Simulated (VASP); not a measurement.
# LaS (Fm-3m) in VASP: a series of runs, part 3 of 4

VASP 6.6.1. The steps go on from the part before.

## 4. Single point, r2SCAN

Input file POSCAR:

```
LaS
1.0
    0.0000000000      2.9453524065      2.9453524065
    2.9453524065      0.0000000000      2.9453524065
    2.9453524065      2.9453524065      0.0000000000
La S
1 1
Direct
    0.0000000000      0.0000000000      0.0000000000
    0.5000000000      0.5000000000      0.5000000000
```

Input file INCAR.step1:

```
PREC     = Accurate       # precision mode
ENCUT    = 520            # plane-wave cutoff, eV
ISMEAR   = -1             # smearing method
SIGMA    = 0.02           # smearing width, eV
LREAL    = False          # projectors in reciprocal space
LASPH    = True           # aspherical terms in the spheres
NELM     = 100            # most SCF steps
NBANDS   = 16             # bands
GGA      = PE             # functional
ALGO     = Normal         # electronic algorithm
EDIFF    = 1E-4           # SCF threshold, eV
LWAVE    = True           # write WAVECAR
LCHARG   = False          # write CHGCAR
```

Input file INCAR.step2:

```
PREC     = Accurate       # precision mode
ENCUT    = 520            # plane-wave cutoff, eV
EDIFF    = 1E-6           # SCF threshold, eV
ISMEAR   = -1             # smearing method
SIGMA    = 0.02           # smearing width, eV
LREAL    = False          # projectors in reciprocal space
LASPH    = True           # aspherical terms in the spheres
NELM     = 100            # most SCF steps
ALGO     = Normal         # electronic algorithm
ISIF     = 2              # what is computed and relaxed
LWAVE    = False          # write WAVECAR
LCHARG   = False          # write CHGCAR
METAGGA  = R2SCAN         # meta-GGA
LMIXTAU  = True         
NBANDS   = 16             # bands
ISTART   = 1
```

Input file KPOINTS:

```
regular mesh
0
Gamma
  7 7 7
```

Potentials or basis: VASP PAW PBE potentials, release 64 (La, S).

Launch:

```
> cat potpaw_PBE.64/La/POTCAR potpaw_PBE.64/S/POTCAR > POTCAR
> cp INCAR.step1 INCAR
> mpirun -np 1 vasp_std > vasp.out
> cp INCAR.step2 INCAR
> mpirun -np 1 vasp_std > vasp.out
```

OUTCAR:

```text
PREC = Accurate
   ENCUT = 520
   EDIFF = 1E-6
   ISMEAR = -1
   LREAL = False
   LASPH = True
   NELM = 100
   ISIF = 2
   METAGGA = R2SCAN
   ISTART = 1

 ion  position               nearest neighbor table
   1  0.000  0.000  0.000-   2 2.95   2 2.95   2 2.95   2 2.95   2 2.95   2 2.95
   2  0.500  0.500  0.500-   1 2.95   1 2.95   1 2.95   1 2.95   1 2.95   1 2.95

  LATTYP: Found a face centered cubic cell.
 ALAT       =     5.8907048130

  Lattice vectors:

 A1 = (   0.0000000000,   2.9453524065,   2.9453524065)
 A2 = (   2.9453524065,   0.0000000000,   2.9453524065)
 A3 = (   2.9453524065,   2.9453524065,   0.0000000000)

Analysis of symmetry for initial positions (statically):
=====================================================================
 Subroutine PRICEL returns:
 Original cell was already a primitive cell.

 Routine SETGRP: Setting up the symmetry group for a
 face centered cubic supercell.

 Subroutine GETGRP returns: Found 48 space group operations
 (whereof 48 operations were pure point group operations)
 out of a pool of 48 trial point group operations.

The static configuration has the point symmetry O_h .

Analysis of symmetry for dynamics (positions and initial velocities):
=====================================================================
 Subroutine PRICEL returns:
 Original cell was already a primitive cell.

 Routine SETGRP: Setting up the symmetry group for a
 face centered cubic supercell.

 Subroutine GETGRP returns: Found 48 space group operations
 (whereof 48 operations were pure point group operations)
 out of a pool of 48 trial point group operations.

The dynamic configuration has the point symmetry O_h .

 Subroutine INISYM returns: Found 48 space group operations
 (whereof 48 operations are pure point group operations),
 and found     1 'primitive' translations

----------------------------------------------------------------------------------------

                                     Primitive cell

  volume of cell :      51.1025

  direct lattice vectors                    reciprocal lattice vectors
     0.000000000  2.945352407  2.945352407    -0.169758973  0.169758973  0.169758973
     2.945352407  0.000000000  2.945352407     0.169758973 -0.169758973  0.169758973
     2.945352407  2.945352407  0.000000000     0.169758973  0.169758973 -0.169758973

  length of vectors
     4.165357319  4.165357319  4.165357319     0.294031166  0.294031166  0.294031166

  position of ions in fractional coordinates (direct lattice)
     0.000000000  0.000000000  0.000000000
     0.500000000  0.500000000  0.500000000

  ion indices of the primitive-cell ions
   primitive index   ion index
                 1           1
                 2           2

----------------------------------------------------------------------------------------

 KPOINTS: regular mesh

Automatic generation of k-mesh.
 Grid dimensions read from file:
 generate k-points for:    7    7    7

 Generating k-lattice:

  Cartesian coordinates                     Fractional coordinates (reciprocal lattice)
    -0.024251282  0.024251282  0.024251282     0.142857143  0.000000000  0.000000000
     0.024251282 -0.024251282  0.024251282     0.000000000  0.142857143  0.000000000
     0.024251282  0.024251282 -0.024251282     0.000000000  0.000000000  0.142857143

  Length of vectors
     0.042004452  0.042004452  0.042004452

  Shift w.r.t. Gamma in fractional coordinates (k-lattice)
     0.000000000  0.000000000  0.000000000

 Subroutine IBZKPT returns following result:
 ===========================================

 Found     20 irreducible k-points:

 Following reciprocal coordinates:
            Coordinates               Weight
  0.000000  0.000000  0.000000      1.000000
  0.142857  0.000000  0.000000      8.000000
  0.285714  0.000000  0.000000      8.000000
  0.428571  0.000000  0.000000      8.000000
  0.142857  0.142857  0.000000      6.000000
  0.285714  0.142857  0.000000     24.000000
[... 12 lines left out ...]
 -0.428571  0.428571  0.142857     24.000000
 -0.285714  0.428571  0.142857     24.000000
   k-points           NKPTS =     20   k-points in BZ     NKDIM =     20   number of bands    NBANDS=     16
   number of dos      NEDOS =    301   number of ions     NIONS =      2
   total plane-waves  NPLWV =  32768
   dimension x,y,z NGX =    32 NGY =   32 NGZ =   32
   dimension x,y,z NGXF=    64 NGYF=   64 NGZF=   64
   ions per type =               1   1
   NGX,Y,Z   is equivalent  to a cutoff of  12.77, 12.77, 12.77 a.u.
   NGXF,Y,Z  is equivalent  to a cutoff of  25.54, 25.54, 25.54 a.u.
 SYSTEM =  unknown system
   PREC   = accura    normal or accurate (medium, high low for compatibility)
   ISTART =      1    job   : 0-new  1-cont  2-samecut
   ICHARG =      0    charge: 1-file 2-atom 10-const
   ISPIN  =      1    spin polarized calculation?
   LNONCOLLINEAR =      F non collinear calculations
   LSORBIT =      F    spin-orbit coupling
   LASPH  =      T    aspherical Exc in radial PAW
   ENCUT  =  520.0 eV  38.22 Ry    6.18 a.u.   7.74  7.74  7.74*2*pi/ulx,y,z
   NELM   =    100;   NELMIN=  2; NELMDL=  0     # of ELM steps
   EDIFF  = 0.1E-05   stopping-criterion for ELM
   LREAL  =      F    real-space projection
   EDIFFG = 0.1E-04   stopping-criterion for IOM
   NSW    =      0    number of steps for IOM
   IBRION =     -1    ionic relax: 0-MD 1-quasi-New 2-CG
   NFREE  =      0    steps in history (QN), initial steepest desc. (CG)
   ISIF   =      2    stress and relaxation
   ISYM   =      2    0-nonsym 1-usesym 2-fastsym
   POTIM  = 0.5000    time-step for ionic-motion
   TEBEG  =    0.0;   TEEND  =   0.0 temperature during run
   PSTRESS=    0.0 pullay stress
   NELECT =      17.0000    total number of electrons
   NUPDOWN=      -1.0000    fix difference up-down
   EMIN   =  10.00;   EMAX   =-10.00  energy-range for DOS
   EFERMI =   0.00;   METHOD = LEGACY
   ISMEAR =    -1;   SIGMA  =   0.02  broadening in eV -4-tet -1-fermi 0-gaus
   EFERMI_NEDOS =   21; number of points for ismear=-14 and -15
   IALGO  =     38    algorithm
   IMIX   =      4    mixing-type and parameters
     AMIX     =   0.40;   BMIX     =  1.00
     AMIX_MAG =   1.60;   BMIX_MAG =  1.00
  volume/ion in A,a.u.               =      25.55       172.43
  Fermi-wavevector in a.u.,A,eV,Ry     =   1.134342  2.143595 17.507037  1.286731
  Thomas-Fermi vector in A             =   2.271045
   LORBIT       =      0    0 simple, 1 ext, 2 COOP (PROOUT), +10 PAW based schemes
   METAGGA = R2SCAN    functional components
   LHFCALC =     F    Hartree Fock is set to
   AEXX    =    0.0000 exact exchange contribution
   IVDW    =     0    specifies the selected vdW correction
   LEPSILON=     F    determine dielectric tensor
   LRPA    =     F    only Hartree local field effects (RPA)
 non-spin polarized calculation
  energy-cutoff  :      520.00
  volume of cell :       51.10
 maximum number of plane-waves:      1392
   NGX = 15   NGY = 15   NGZ = 15

 number of electron      16.9999999 magnetization

 Free energy of the ion-electron system (eV)
  ---------------------------------------------------
  ext. energy  EPLUGINS =         0.00000000
  ---------------------------------------------------
  free energy    TOTEN  =       -42.61907265 eV

  energy without entropy =      -42.61603105  energy(sigma->0) =      -42.61755185

 E-fermi :   9.1142     XC(G=0): -10.5020

 val. band max:        9.0574859422   @ k =  -0.1429   0.1429   0.0000
 cond. band min:       9.1149690072   @ k =   0.1429   0.0000   0.0000
 fundamental gap:      0.0574830650
 Fermi energy:         9.1141590870

 k-point     1 :       0.0000    0.0000    0.0000
  band No.  band energies     occupation
      1     -25.5139      2.00000
      2      -8.6075      2.00000
      3      -8.6075      2.00000
      4      -8.6075      2.00000
      5      -5.7910      2.00000
      6       5.2745      2.00000
[... 8 lines left out ...]
     15      10.7645      0.00000
     16      11.1946      0.00000
[... 343 lines left out ...]
 k-point    20 :      -0.2857    0.4286    0.1429
  band No.  band energies     occupation
      1     -25.4195      2.00000
      2      -9.2385      2.00000
      3      -9.0911      2.00000
      4      -8.8754      2.00000
      5      -5.0897      2.00000
      6       3.8276      2.00000
[... 8 lines left out ...]
     15      11.1063      0.00000
     16      11.5579      0.00000

------------------------ aborting loop because EDIFF is reached ----------------------------------------

  FORCE on cell =-STRESS in cart. coord.  units (eV):
  Direction    XX          YY          ZZ          XY          YZ          ZX
  --------------------------------------------------------------------------------------
  -------------------------------------------------------------------------------------
  Total       -0.0838943     -0.0838943     -0.0838943     -0.0000000      0.0000000     -0.0000000
  in kB       -2.6302759     -2.6302759     -2.6302759     -0.0000000      0.0000000     -0.0000000
  external PRESSURE =      -2.6302759 kB  Pullay stress =       0.0000000 kB

 VOLUME and BASIS-vectors are now :
 -----------------------------------------------------------------------------
  energy-cutoff  :      520.00
  volume of cell :       51.10
      direct lattice vectors                 reciprocal lattice vectors
     0.000000000  2.945352407  2.945352407    -0.169758973  0.169758973  0.169758973
     2.945352407  0.000000000  2.945352407     0.169758973 -0.169758973  0.169758973
     2.945352407  2.945352407  0.000000000     0.169758973  0.169758973 -0.169758973

 POSITION                                       TOTAL-FORCE (eV/Angst)
 -----------------------------------------------------------------------------------
      0.00000      0.00000      0.00000         0.000000     -0.000000      0.000000
      2.94535      2.94535      2.94535        -0.000000      0.000000      0.000000
 -----------------------------------------------------------------------------------
    total drift:                                0.000000     -0.000000      0.000000

  FREE ENERGIE OF THE ION-ELECTRON SYSTEM (eV)
  ---------------------------------------------------
  free  energy   TOTEN  =       -42.6190726501 eV

  energy  without entropy=      -42.6160310543  energy(sigma->0) =      -42.61755185
```

It took 46 s on 1 thread of Intel Xeon Platinum 8488C (Sapphire Rapids), shared host; peak memory 0.2 GiB.

Results:

```yaml
Free_energy: -42.6191 eV
Pressure: -0.3 GPa
Band_gap_on_the_k_mesh: none (metal or under the smearing width)
```

Caveat: the PAW data sets were made with another functional, which shifts forces and pressure a little.

## 5. Relaxation of cell and atoms, r2SCAN

Input file POSCAR:

```
LaS
1.0
    0.0000000000      2.8672485402      2.8672485402
    2.8672485402      0.0000000000      2.8672485402
    2.8672485402      2.8672485402      0.0000000000
La S
1 1
Direct
    0.0000000000      0.0000000000      0.0000000000
    0.5000000000      0.5000000000      0.5000000000
```

INCAR.step1, as its differences from that of step 4:

```diff
@@ -1,3 +1,3 @@
 PREC     = Accurate       # precision mode
-ENCUT    = 520            # plane-wave cutoff, eV
+ENCUT    = 600            # plane-wave cutoff, eV
 ISMEAR   = -1             # smearing method
@@ -7,3 +7,2 @@
 NELM     = 100            # most SCF steps
-NBANDS   = 16             # bands
 GGA      = PE             # functional
```

Input file INCAR.step2:

```
PREC     = Accurate       # precision mode
ENCUT    = 600            # plane-wave cutoff, eV
EDIFF    = 1E-6           # SCF threshold, eV
ISMEAR   = -1             # smearing method
SIGMA    = 0.02           # smearing width, eV
LREAL    = False          # projectors in reciprocal space
LASPH    = True           # aspherical terms in the spheres
NELM     = 100            # most SCF steps
ALGO     = Normal         # electronic algorithm
ISIF     = 3              # what is computed and relaxed
LWAVE    = False          # write WAVECAR
LCHARG   = False          # write CHGCAR
METAGGA  = R2SCAN         # meta-GGA
LMIXTAU  = True         
IBRION   = 2              # ionic algorithm
NSW      = 100            # ionic steps
EDIFFG   = -0.005         # ionic threshold
ISTART   = 1
```

KPOINTS is that of step 4.

Launch:

```
> cat potpaw_PBE.64/La/POTCAR potpaw_PBE.64/S/POTCAR > POTCAR
> cp INCAR.step1 INCAR
> mpirun -np 1 vasp_std > vasp.out
> cp INCAR.step2 INCAR
> mpirun -np 1 vasp_std > vasp.out
```

It took 4.2 min on 1 thread of Intel Xeon Platinum 8488C (Sapphire Rapids), shared host; peak memory 0.21 GiB.

Results (log left out):

| Property | Result |
| --- | --- |
| Free energy | -42.6194 eV |
| Relaxed volume | 25.47 Å³/atom |
| Relaxed cell | a = 4.161 Å, b = 4.161 Å, c = 4.161 Å, α = 60.00°, β = 60.00°, γ = 60.00° |
| Space group after relaxing (to 0.05 Å) | Fm-3m (No. 225) |
| Energy gained by relaxing | 42.8 meV/atom |
| Ionic steps | 18 |
| Pressure after relaxing | 0.0 GPa |
| Band gap on the k mesh | none (metal or under the smearing width) |

Step by step:
```csv
step,energy change (eV),largest force (eV/Å),pressure (GPa),volume (Å³)
1,0.0000,0.0000,7.75,47.14
2,0.0006,0.0000,-5.76,55.36
3,-0.0855,0.0000,-0.08,50.99
4,-0.0855,0.0000,0.06,50.91
5,-0.0855,0.0000,0.06,50.91
6,-0.0855,0.0000,0.06,50.91
7,-0.0855,0.0000,0.06,50.91
8,-0.0855,0.0000,0.05,50.91
9,-0.0855,0.0000,0.05,50.91
10,-0.0855,0.0000,0.05,50.91
11,-0.0855,0.0000,0.05,50.91
12,-0.0855,0.0000,0.05,50.91
13,-0.0855,0.0000,0.05,50.91
14,-0.0855,0.0000,0.05,50.92
15,-0.0855,0.0000,0.06,50.92
16,-0.0855,0.0000,0.06,50.92
17,-0.0855,0.0000,0.07,50.93
18,-0.0855,0.0000,0.00,50.95
```

Final structure:
```
CELL_PARAMETERS angstrom
0.00000 2.94238 2.94238
2.94238 0.00000 2.94238
2.94238 2.94238 0.00000
ATOMIC_POSITIONS crystal
La 0.00000 0.00000 0.00000
S 0.50000 0.50000 0.50000
```

Levels at points of the mesh, in eV from the Fermi level:
```csv
k point,band 5,band 6,band 7,band 8,band 9,band 10,band 11,band 12
"(0.00, 0.00, 0.00)",-14.91,-3.84,-3.84,-3.84,0.04,0.04,0.04,1.05
```

Caveat: the PAW data sets were made with another functional, which shifts forces and pressure a little.

(Continued in part 4 of 4.)
